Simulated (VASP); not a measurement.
Write the native input for VASP 6.6.1 that does the following.

```
Task                   : md scan
Functional             : PBE
Potentials or basis    : VASP PAW PBE potentials, release 64 (Cl, Na_pv)
Cutoff                 : 390 eV
k mesh                 : 4 × 4 × 4
Occupations            : gaussian, width 0.03 eV
Spin                   : no spin polarisation
Mode name              : optical mode at Gamma along x
Step ang               : 0.04
Start ang              : -0.16
Mode mass amu          : 13.9458
Ladder                 : scan
Ladder role            : point
Ladder axis            : EDIFF
Ladder value           : 0.001
Further INCAR settings : ALGO = Normal; EDIFF = 0.001; ISYM = 0; IBRION = 0; POTIM = 1; NSW = 9
```

The structure of NaCl lies in POSCAR:

```
NaCl
1.0
    0.0000000000      2.7940632177      2.7940632177
    2.7940632177      0.0000000000      2.7940632177
    2.7940632177      2.7940632177      0.0000000000
Cl Na
1 1
Direct
    0.5112636690      0.4887363310      0.4887363310
   -0.0173684677      0.0173684677      0.0173684677

    0.0157357016   0.0000000000   0.0000000000
   -0.0242642984   0.0000000000   0.0000000000
```

The cell is a database's computed one.

The input as run:

INCAR

```
SYSTEM = NaCl
GGA = PE
PREC = Accurate
ENCUT = 390
EDIFF = 0.001
ALGO = Normal
LREAL = .FALSE.
LASPH = .TRUE.
ISMEAR = 0
SIGMA = 0.03
ISYM = 0
LWAVE = .FALSE.
LCHARG = .FALSE.
IBRION = 0
SMASS = -2
POTIM = 1
NSW = 9
NELMIN = 4
KPAR = 2
```

KPOINTS

```
Automatic mesh
0
Gamma
  4 4 4
  0 0 0
```

Potentials or basis: VASP PAW PBE potentials, release 64 (Cl, Na_pv).

Run with:

```bash
$ cat potpaw_PBE.64/Cl/POTCAR potpaw_PBE.64/Na_pv/POTCAR > POTCAR
$ mpirun -np 2 vasp_std > vasp.out
```

Wall time 12 s on 2 MPI ranks on Intel(R) Xeon(R) 6975P-C (Granite Rapids), on a shared host, peak memory 0.16 GiB a rank.
